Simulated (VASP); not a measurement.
# H3CF: structure and properties in VASP, part 5 of 7

Wanted: the relaxed cell of H3CF and its properties. The start is a cell from a database of measured crystal structures.

VASP 6.6.1; r2SCAN; plane waves and PAW (H, C, F).

So far, gap on the k-mesh (eV): step 2 (relaxing cell and atoms (r2SCAN)) 7.68; step 3 (second relaxation) 7.68; step 4 (density, ELF and potential (r2SCAN)) 7.68; step 6 (total and projected DOS (r2SCAN)) 7.70.

### 7. Field gradients at the nuclei (r2SCAN)

Field gradients probe how far the charge around each nucleus departs from cubic symmetry; LASPH keeps the non-spherical terms inside the spheres.

Input file INCAR:

```
SYSTEM = H3CF
PREC = Accurate
ENCUT = 520
EDIFF = 1E-07
NELM = 100
ISMEAR = 0
SIGMA = 0.05
LREAL = .FALSE.
ALGO = Normal
METAGGA = R2SCAN
LASPH = .TRUE.
NBANDS = 48
LORBIT = 11
LWAVE = .FALSE.
LCHARG = .FALSE.
KPAR = 8
LEFG = .TRUE.
```

Input file POSCAR:

```
H3CF
1.0
    3.8931675203      0.0000000000      0.0017618709
    0.0000000000      7.3870601322      0.0000000000
   -2.5915520891      0.0000000000      6.1850651272
H C F
12 4 4
Direct
    0.1560159620      0.6734266924      0.3526594678
    0.8439840380      0.1734266924      0.1473405322
    0.8439840380      0.3265733076      0.6473405322
    0.1560159620      0.8265733076      0.8526594678
    0.8833037790      0.6010790024      0.0815406642
    0.1166962210      0.1010790024      0.4184593358
    0.1166962210      0.3989209976      0.9184593358
    0.8833037790      0.8989209976      0.5815406642
    0.7271121073      0.5534600383      0.2954204182
    0.2728878927      0.0534600383      0.2045795818
    0.2728878927      0.4465399617      0.7045795818
    0.7271121073      0.9465399617      0.7954204182
    0.8765492596      0.6482246014      0.2337639533
    0.1234507404      0.1482246014      0.2662360467
    0.1234507404      0.3517753986      0.7662360467
    0.8765492596      0.8517753986      0.7337639533
    0.6795929171      0.8151008828      0.1915790638
    0.3204070829      0.3151008828      0.3084209362
    0.3204070829      0.1848991172      0.8084209362
    0.6795929171      0.6848991172      0.6915790638
```

Input file KPOINTS:

```
Automatic mesh
0
Gamma
6 3 4
0 0 0
```

Potentials, in the order of the species: H, C and F (PBE family, release 64).

The run is started by

```bash
> mpirun -np 8 vasp_std
```

Output:

```text
[... set-up lines as in an earlier step ...]
 entering main loop
       N       E                     dE             d eps       ncg     rms          rms(c)
[... 14 cycles as in an earlier step ...]
DAV:  15    -0.105493669723E+03    0.62480E-06   -0.26236E-06  2992   0.110E-02    0.126E-03
DAV:  16    -0.105493669890E+03   -0.16640E-06   -0.41057E-07  3016   0.314E-03    0.926E-04
DAV:  17    -0.105493669830E+03    0.60152E-07   -0.35622E-08  2040   0.144E-03
ion   1
     0.0000000     1.1996591     0.9454297     1.1884909     4.3695044     2.5046623
     0.0000116     1.1996591     0.9454297     1.1884909     4.3695044     2.5046623
     0.0000158     1.1996591     0.9454297     1.1884909     4.3695044     2.5046623
     0.0000215     1.1996591     0.9454297     1.1884909     4.3695044     2.5046623
     0.0000293     1.1996591     0.9454297     1.1884909     4.3695044     2.5046623

     0.0000000     1.2549207     0.9889803     1.2432380     4.5707829     2.6200380
     0.0000116     1.2549207     0.9889803     1.2432380     4.5707829     2.6200380
     0.0000158     1.2549207     0.9889803     1.2432380     4.5707829     2.6200380
     0.0000215     1.2549207     0.9889803     1.2432380     4.5707829     2.6200380
     0.0000293     1.2549207     0.9889803     1.2432380     4.5707828     2.6200380

ion   2
     0.0000000    -1.1996591    -0.9454297     1.1884909     4.3695044     2.5046623
     0.0000116    -1.1996591    -0.9454297     1.1884909     4.3695044     2.5046623
     0.0000158    -1.1996591    -0.9454297     1.1884909     4.3695044     2.5046623
     0.0000215    -1.1996591    -0.9454297     1.1884909     4.3695044     2.5046623
     0.0000293    -1.1996591    -0.9454297     1.1884909     4.3695044     2.5046623

     0.0000000    -1.2549207    -0.9889803     1.2432380     4.5707829     2.6200380
     0.0000116    -1.2549207    -0.9889803     1.2432380     4.5707829     2.6200380
     0.0000158    -1.2549207    -0.9889803     1.2432380     4.5707829     2.6200380
     0.0000215    -1.2549207    -0.9889803     1.2432380     4.5707829     2.6200380
     0.0000293    -1.2549207    -0.9889803     1.2432380     4.5707828     2.6200380

ion   3
     0.0000000     1.1996591     0.9454297     1.1884909     4.3695044     2.5046623
     0.0000116     1.1996591     0.9454297     1.1884909     4.3695044     2.5046623
     0.0000158     1.1996591     0.9454297     1.1884909     4.3695044     2.5046623
     0.0000215     1.1996591     0.9454297     1.1884909     4.3695044     2.5046623
     0.0000293     1.1996591     0.9454297     1.1884909     4.3695044     2.5046623

     0.0000000     1.2549207     0.9889803     1.2432380     4.5707829     2.6200380
     0.0000116     1.2549207     0.9889803     1.2432380     4.5707829     2.6200380
     0.0000158     1.2549207     0.9889803     1.2432380     4.5707829     2.6200380
     0.0000215     1.2549207     0.9889803     1.2432380     4.5707829     2.6200380
     0.0000293     1.2549207     0.9889803     1.2432380     4.5707828     2.6200380

ion   4
     0.0000000    -1.1996591    -0.9454297     1.1884909     4.3695044     2.5046623
     0.0000116    -1.1996591    -0.9454297     1.1884909     4.3695044     2.5046623
     0.0000158    -1.1996591    -0.9454297     1.1884909     4.3695044     2.5046623
     0.0000215    -1.1996591    -0.9454297     1.1884909     4.3695044     2.5046623
     0.0000293    -1.1996591    -0.9454297     1.1884909     4.3695044     2.5046623

     0.0000000    -1.2549207    -0.9889803     1.2432380     4.5707829     2.6200380
     0.0000116    -1.2549207    -0.9889803     1.2432380     4.5707829     2.6200380
     0.0000158    -1.2549207    -0.9889803     1.2432380     4.5707829     2.6200380
     0.0000215    -1.2549207    -0.9889803     1.2432380     4.5707829     2.6200380
     0.0000293    -1.2549207    -0.9889803     1.2432380     4.5707828     2.6200380

ion   5
     0.0000000    -0.8767984     2.6858210     3.1832896    -3.0268153     0.3857454
     0.0000116    -0.8767984     2.6858210     3.1832896    -3.0268153     0.3857454
     0.0000158    -0.8767984     2.6858210     3.1832896    -3.0268153     0.3857454
     0.0000215    -0.8767984     2.6858210     3.1832896    -3.0268153     0.3857454
     0.0000293    -0.8767984     2.6858209     3.1832896    -3.0268153     0.3857454

     0.0000000    -0.9171876     2.8095416     3.3299259    -3.1662436     0.4035145
     0.0000116    -0.9171876     2.8095416     3.3299259    -3.1662436     0.4035145
     0.0000158    -0.9171876     2.8095416     3.3299259    -3.1662436     0.4035145
     0.0000215    -0.9171876     2.8095416     3.3299259    -3.1662436     0.4035145
     0.0000293    -0.9171876     2.8095416     3.3299259    -3.1662436     0.4035145

ion   6
     0.0000000     0.8767984    -2.6858210     3.1832896    -3.0268153     0.3857454
     0.0000116     0.8767984    -2.6858210     3.1832896    -3.0268153     0.3857454
     0.0000158     0.8767984    -2.6858210     3.1832896    -3.0268153     0.3857454
     0.0000215     0.8767984    -2.6858210     3.1832896    -3.0268153     0.3857454
     0.0000293     0.8767984    -2.6858209     3.1832896    -3.0268153     0.3857454

     0.0000000     0.9171876    -2.8095416     3.3299259    -3.1662436     0.4035145
     0.0000116     0.9171876    -2.8095416     3.3299259    -3.1662436     0.4035145
     0.0000158     0.9171876    -2.8095416     3.3299259    -3.1662436     0.4035145
     0.0000215     0.9171876    -2.8095416     3.3299259    -3.1662436     0.4035145
     0.0000293     0.9171876    -2.8095416     3.3299259    -3.1662436     0.4035145

ion   7
     0.0000000    -0.8767984     2.6858210     3.1832896    -3.0268153     0.3857454
     0.0000116    -0.8767984     2.6858210     3.1832896    -3.0268153     0.3857454
     0.0000158    -0.8767984     2.6858210     3.1832896    -3.0268153     0.3857454
     0.0000215    -0.8767984     2.6858210     3.1832896    -3.0268153     0.3857454
     0.0000293    -0.8767984     2.6858209     3.1832896    -3.0268153     0.3857454

     0.0000000    -0.9171876     2.8095416     3.3299259    -3.1662436     0.4035145
     0.0000116    -0.9171876     2.8095416     3.3299259    -3.1662436     0.4035145
     0.0000158    -0.9171876     2.8095416     3.3299259    -3.1662436     0.4035145
     0.0000215    -0.9171876     2.8095416     3.3299259    -3.1662436     0.4035145
     0.0000293    -0.9171876     2.8095416     3.3299259    -3.1662436     0.4035145

ion   8
     0.0000000     0.8767984    -2.6858210     3.1832896    -3.0268153     0.3857454
     0.0000116     0.8767984    -2.6858210     3.1832896    -3.0268153     0.3857454
     0.0000158     0.8767984    -2.6858210     3.1832896    -3.0268153     0.3857454
[...]
0.0000000     4.4410460    -2.0729871    -1.4814073    -2.2317388     0.1528893
     0.0000116     4.4410460    -2.0729871    -1.4814073    -2.2317388     0.1528893
     0.0000158     4.4410459    -2.0729871    -1.4814073    -2.2317388     0.1528893
     0.0000215     4.4410459    -2.0729871    -1.4814073    -2.2317388     0.1528893
     0.0000293     4.4410459    -2.0729871    -1.4814073    -2.2317388     0.1528893

ion  12
     0.0000000    -4.2454806     1.9817013    -1.4161722    -2.1334622     0.1461567
     0.0000116    -4.2454806     1.9817013    -1.4161722    -2.1334622     0.1461567
     0.0000158    -4.2454806     1.9817013    -1.4161722    -2.1334622     0.1461567
     0.0000215    -4.2454806     1.9817013    -1.4161722    -2.1334622     0.1461567
     0.0000293    -4.2454805     1.9817013    -1.4161722    -2.1334622     0.1461567

     0.0000000    -4.4410460     2.0729871    -1.4814073    -2.2317388     0.1528893
     0.0000116    -4.4410460     2.0729871    -1.4814073    -2.2317388     0.1528893
     0.0000158    -4.4410459     2.0729871    -1.4814073    -2.2317388     0.1528893
     0.0000215    -4.4410459     2.0729871    -1.4814073    -2.2317388     0.1528893
     0.0000293    -4.4410459     2.0729871    -1.4814073    -2.2317388     0.1528893

ion  13
     0.0000000    23.4576206     8.8327798    14.8366336    -4.4273937    15.6423028
     0.0000266    23.4576205     8.8327798    14.8366336    -4.4273937    15.6423027
     0.0000367    23.4576204     8.8327797    14.8366335    -4.4273937    15.6423026
     0.0000505    23.4576202     8.8327797    14.8366334    -4.4273936    15.6423025
     0.0000695    23.4576199     8.8327795    14.8366332    -4.4273936    15.6423023

     0.0000000    39.5589718    14.9048292    25.0093694    -7.4717799    26.3890738
     0.0000266    39.5589684    14.9048279    25.0093672    -7.4717793    26.3890715
     0.0000367    39.5589659    14.9048270    25.0093656    -7.4717788    26.3890699
     0.0000505    39.5589617    14.9048254    25.0093630    -7.4717780    26.3890671
     0.0000695    39.5589545    14.9048227    25.0093584    -7.4717767    26.3890623

ion  14
     0.0000000   -23.4576206    -8.8327798    14.8366336    -4.4273937    15.6423028
     0.0000266   -23.4576205    -8.8327798    14.8366336    -4.4273937    15.6423027
     0.0000367   -23.4576204    -8.8327797    14.8366335    -4.4273937    15.6423026
     0.0000505   -23.4576202    -8.8327797    14.8366334    -4.4273936    15.6423025
     0.0000695   -23.4576199    -8.8327795    14.8366332    -4.4273936    15.6423023

     0.0000000   -39.5589718   -14.9048292    25.0093694    -7.4717799    26.3890738
     0.0000266   -39.5589684   -14.9048279    25.0093672    -7.4717793    26.3890715
     0.0000367   -39.5589659   -14.9048270    25.0093656    -7.4717788    26.3890699
     0.0000505   -39.5589617   -14.9048254    25.0093630    -7.4717780    26.3890671
     0.0000695   -39.5589545   -14.9048227    25.0093584    -7.4717767    26.3890623

ion  15
     0.0000000    23.4576206     8.8327798    14.8366336    -4.4273937    15.6423028
     0.0000266    23.4576205     8.8327798    14.8366336    -4.4273937    15.6423027
     0.0000367    23.4576204     8.8327797    14.8366335    -4.4273937    15.6423026
     0.0000505    23.4576202     8.8327797    14.8366334    -4.4273936    15.6423025
     0.0000695    23.4576199     8.8327795    14.8366332    -4.4273936    15.6423023

     0.0000000    39.5589718    14.9048292    25.0093694    -7.4717799    26.3890738
     0.0000266    39.5589684    14.9048279    25.0093672    -7.4717793    26.3890715
     0.0000367    39.5589659    14.9048270    25.0093656    -7.4717788    26.3890699
     0.0000505    39.5589617    14.9048254    25.0093630    -7.4717780    26.3890671
     0.0000695    39.5589545    14.9048227    25.0093584    -7.4717767    26.3890623

ion  16
     0.0000000   -23.4576206    -8.8327798    14.8366336    -4.4273937    15.6423028
     0.0000266   -23.4576205    -8.8327798    14.8366336    -4.4273937    15.6423027
     0.0000367   -23.4576204    -8.8327797    14.8366335    -4.4273937    15.6423026
     0.0000505   -23.4576202    -8.8327797    14.8366334    -4.4273936    15.6423025
     0.0000695   -23.4576199    -8.8327795    14.8366332    -4.4273936    15.6423023

     0.0000000   -39.5589718   -14.9048292    25.0093694    -7.4717799    26.3890738
     0.0000266   -39.5589684   -14.9048279    25.0093672    -7.4717793    26.3890715
     0.0000367   -39.5589659   -14.9048270    25.0093656    -7.4717788    26.3890699
     0.0000505   -39.5589617   -14.9048254    25.0093630    -7.4717780    26.3890671
     0.0000695   -39.5589545   -14.9048227    25.0093584    -7.4717767    26.3890623

ion  17
     0.0000000    36.9164967    14.4986514    23.6519523    -7.8752829    24.9035298
     0.0000310    36.9164963    14.4986512    23.6519521    -7.8752828    24.9035296
     0.0000427    36.9164960    14.4986511    23.6519519    -7.8752827    24.9035294
     0.0000588    36.9164954    14.4986509    23.6519515    -7.8752826    24.9035290
     0.0000810    36.9164943    14.4986504    23.6519508    -7.8752824    24.9035282

     0.0000000   153.8801609    60.4512893    98.6321081   -32.8481296   103.7999353
     0.0000310   153.8801005    60.4512656    98.6320693   -32.8481167   103.7998945
     0.0000427   153.8800607    60.4512500    98.6320438   -32.8481082   103.7998677
     0.0000588   153.8799932    60.4512234    98.6320006   -32.8480937   103.7998221
     0.0000810   153.8798800    60.4511790    98.6319280   -32.8480696   103.7997458

ion  18
     0.0000000   -36.9164967   -14.4986514    23.6519523    -7.8752829    24.9035298
     0.0000310   -36.9164963   -14.4986512    23.6519521    -7.8752828    24.9035296
     0.0000427   -36.9164960   -14.4986511    23.6519519    -7.8752827    24.9035294
     0.0000588   -36.9164954   -14.4986509    23.6519515    -7.8752826    24.9035290
     0.0000810   -36.9164943   -14.4986504    23.6519508    -7.8752824    24.9035282

     0.0000000  -153.8801609   -60.4512893    98.6321081   -32.8481296   103.7999353
     0.0000310  -153.8801005   -60.4512656    98.6320693   -32.8481167   103.7998945
     0.0000427  -153.8800607   -60.4512500    98.6320438   -32.8481082   103.7998677
     0.0000588  -153.8799932   -60.4512234    98.6320006   -32.8480937   103.7998221
     0.0000810  -153.8798800   -60.4511790    98.6319280   -32.8480696   103.7997458

ion  19
     0.0000000    36.9164967    14.4986514    23.6519523    -7.8752829    24.9035298
     0.0000310    36.9164963    14.4986512    23.6519521    -7.8752828    24.9035296
     0.0000427    36.9164960    14.4986511    23.6519519    -7.8752827    24.9035294
     0.0000588    36.9164954    14.4986509    23.6519515    -7.8752826    24.9035290
     0.0000810    36.9164943    14.4986504    23.6519508    -7.8752824    24.9035282

     0.0000000   153.8801609    60.4512893    98.6321081   -32.8481296   103.7999353
     0.0000310   153.8801005    60.4512656    98.6320693   -32.8481167   103.7998945
     0.0000427   153.8800607    60.4512500    98.6320438   -32.8481082   103.7998677
     0.0000588   153.8799932    60.4512234    98.6320006   -32.8480937   103.7998221
     0.0000810   153.8798800    60.4511790    98.6319280   -32.8480696   103.7997458

ion  20
     0.0000000   -36.9164967   -14.4986514    23.6519523    -7.8752829    24.9035298
     0.0000310   -36.9164963   -14.4986512    23.6519521    -7.8752828    24.9035296
     0.0000427   -36.9164960   -14.4986511    23.6519519    -7.8752827    24.9035294
     0.0000588   -36.9164954   -14.4986509    23.6519515    -7.8752826    24.9035290
     0.0000810   -36.9164943   -14.4986504    23.6519508    -7.8752824    24.9035282

     0.0000000  -153.8801609   -60.4512893    98.6321081   -32.8481296   103.7999353
     0.0000310  -153.8801005   -60.4512656    98.6320693   -32.8481167   103.7998945
     0.0000427  -153.8800607   -60.4512500    98.6320438   -32.8481082   103.7998677
     0.0000588  -153.8799932   -60.4512234    98.6320006   -32.8480937   103.7998221
     0.0000810  -153.8798800   -60.4511790    98.6319280   -32.8480696   103.7997458

   1 F= -.10549367E+03 E0= -.10549367E+03  d E =-.727133E-16
```

The job ended after 2.7 min (8 MPI ranks of AMD EPYC 7R43, shared host; peak memory 3.2 GiB).

Parts of OUTCAR (step 7):

```text
   NELECT =      56.0000    total number of electrons

 E-fermi :  -3.8133

 k-point     1 :       0.0000    0.0000    0.0000
  band No.  band energies     occupation
    ...
     24      -4.6368      2.00000
     25      -4.6302      2.00000
     26      -4.2973      2.00000
     27      -4.1708      2.00000
     28      -4.0869      2.00000
     29       3.8717      0.00000
     30       3.9666      0.00000
     31       4.1653      0.00000
     32       6.0094      0.00000
     33       7.0038      0.00000
    ...

  Total       -0.0189000      0.0172765     -0.0426423      0.0000000      0.0000000      0.0455601
  in kB       -0.1702047      0.1555838     -0.3840169      0.0000000      0.0000000      0.4102929
  external PRESSURE =      -0.1328793 kB  Pullay stress =       0.0000000 kB

 POSITION                                       TOTAL-FORCE (eV/Angst)
 -----------------------------------------------------------------------------------
     -0.30654      4.97464      2.18150         0.001083      0.002801      0.003946
      2.90393      1.28111      0.91280        -0.001083      0.002801     -0.003946
      1.60815      2.41242      4.00533        -0.001083     -0.002801     -0.003946
     -1.60232      6.10595      5.27403         0.001083     -0.002801      0.003946
      3.22753      4.44021      0.50589        -0.001669      0.004220     -0.002864
     -0.63014      0.74668      2.58840         0.001669      0.004220      0.002864
     -1.92592      2.94685      5.68094         0.001669     -0.004220      0.002864
      1.93176      6.64038      3.59842        -0.001669     -0.004220     -0.002864
      2.06517      4.08844      1.82848         0.001364      0.000133      0.004637
      0.53222      0.39491      1.26582        -0.001364      0.000133     -0.004637
     -0.76356      3.29862      4.35835        -0.001364     -0.000133     -0.004637
      0.76940      6.99215      4.92101         0.001364     -0.000133      0.004637
      2.80674      4.78847      1.44739         0.006530     -0.001952     -0.003607
     -0.20935      1.09494      1.64690        -0.006530     -0.001952      0.003607
     -1.50513      2.59859      4.73944        -0.006530      0.001952      0.003607
      1.51097      6.29212      4.53992         0.006530      0.001952     -0.003607
      2.14928      6.02120      1.18613        -0.002546     -0.000505      0.004728
      0.44811      2.32767      1.90817         0.002546     -0.000505     -0.004728
     -0.84767      1.36586      5.00070         0.002546      0.000505     -0.004728
      0.85351      5.05939      4.27866        -0.002546      0.000505      0.004728
 -----------------------------------------------------------------------------------
    total drift:                               -0.000000     -0.000000      0.000000

  FREE ENERGIE OF THE ION-ELECTRON SYSTEM (eV)
  ---------------------------------------------------
  free  energy   TOTEN  =      -105.4936698297 eV

  energy  without entropy=     -105.4936698297  energy(sigma->0) =     -105.49366983

 Electric field gradients after diagonalization (V/A^2)
 (convention: |V_zz| > |V_xx| > |V_yy|)
----------------------------------------------------------------------
 ion       V_xx      V_yy      V_zz     asymmetry (V_yy - V_xx)/ V_zz
----------------------------------------------------------------------
   1     -14.993   -12.160    27.152       0.104
   2     -14.993   -12.160    27.152       0.104
   3     -14.993   -12.160    27.152       0.104
   4     -14.993   -12.160    27.152       0.104
   5     -15.158   -12.496    27.655       0.096
   6     -15.158   -12.496    27.655       0.096
   7     -15.158   -12.496    27.655       0.096
   8     -15.158   -12.496    27.655       0.096
   9     -15.030   -12.221    27.250       0.103
  10     -15.030   -12.221    27.250       0.103
  11     -15.030   -12.221    27.250       0.103
  12     -15.030   -12.221    27.250       0.103
  13     -35.418   -33.669    69.087       0.025
  14     -35.418   -33.669    69.087       0.025
  15     -35.418   -33.669    69.087       0.025
  16     -35.418   -33.669    69.087       0.025
  17    -144.564  -141.910   286.474       0.009
  18    -144.564  -141.910   286.474       0.009
  19    -144.564  -141.910   286.474       0.009
  20    -144.564  -141.910   286.474       0.009
----------------------------------------------------------------------

[... 10 parts as in an earlier step ...]

[... 7 further parts left out ...]
```

Numbers from this step:

* SCF cycles: 17
* bands: 48
* irreducible k-points: 28
* free energy (TOTEN): -105.4937 eV
* Fermi energy: -3.813 eV
* pressure: -0.01329 GPa
* conduction bottom at k: 0.1667, 0, 0
* least direct gap at k: 0.1667, 0, 0
* gap on the k-mesh: 7.677 eV
* least direct gap on the k-mesh: 7.763 eV

(Continued in part 6 of 7.)

[Lines on the potential files, build, host, timing and source positions are cut from VASP's logs without a mark.]

[Logs are printed without paths, hosts, clocks, repeated set-up lines and the standing remarks that a program may print on its own settings, such as how far it seeks lower states.]

[Hosts, paths, dates, database ids (printed as entryN), source tags and the programs' standing remarks are cut or masked in the printed files.]

[A measured line is paired with the nearest computed mode of its activity, which favours agreement.]

[In band tables of VASP the shares of atoms and orbitals are scaled to a sum of 1 inside the atoms' spheres.]
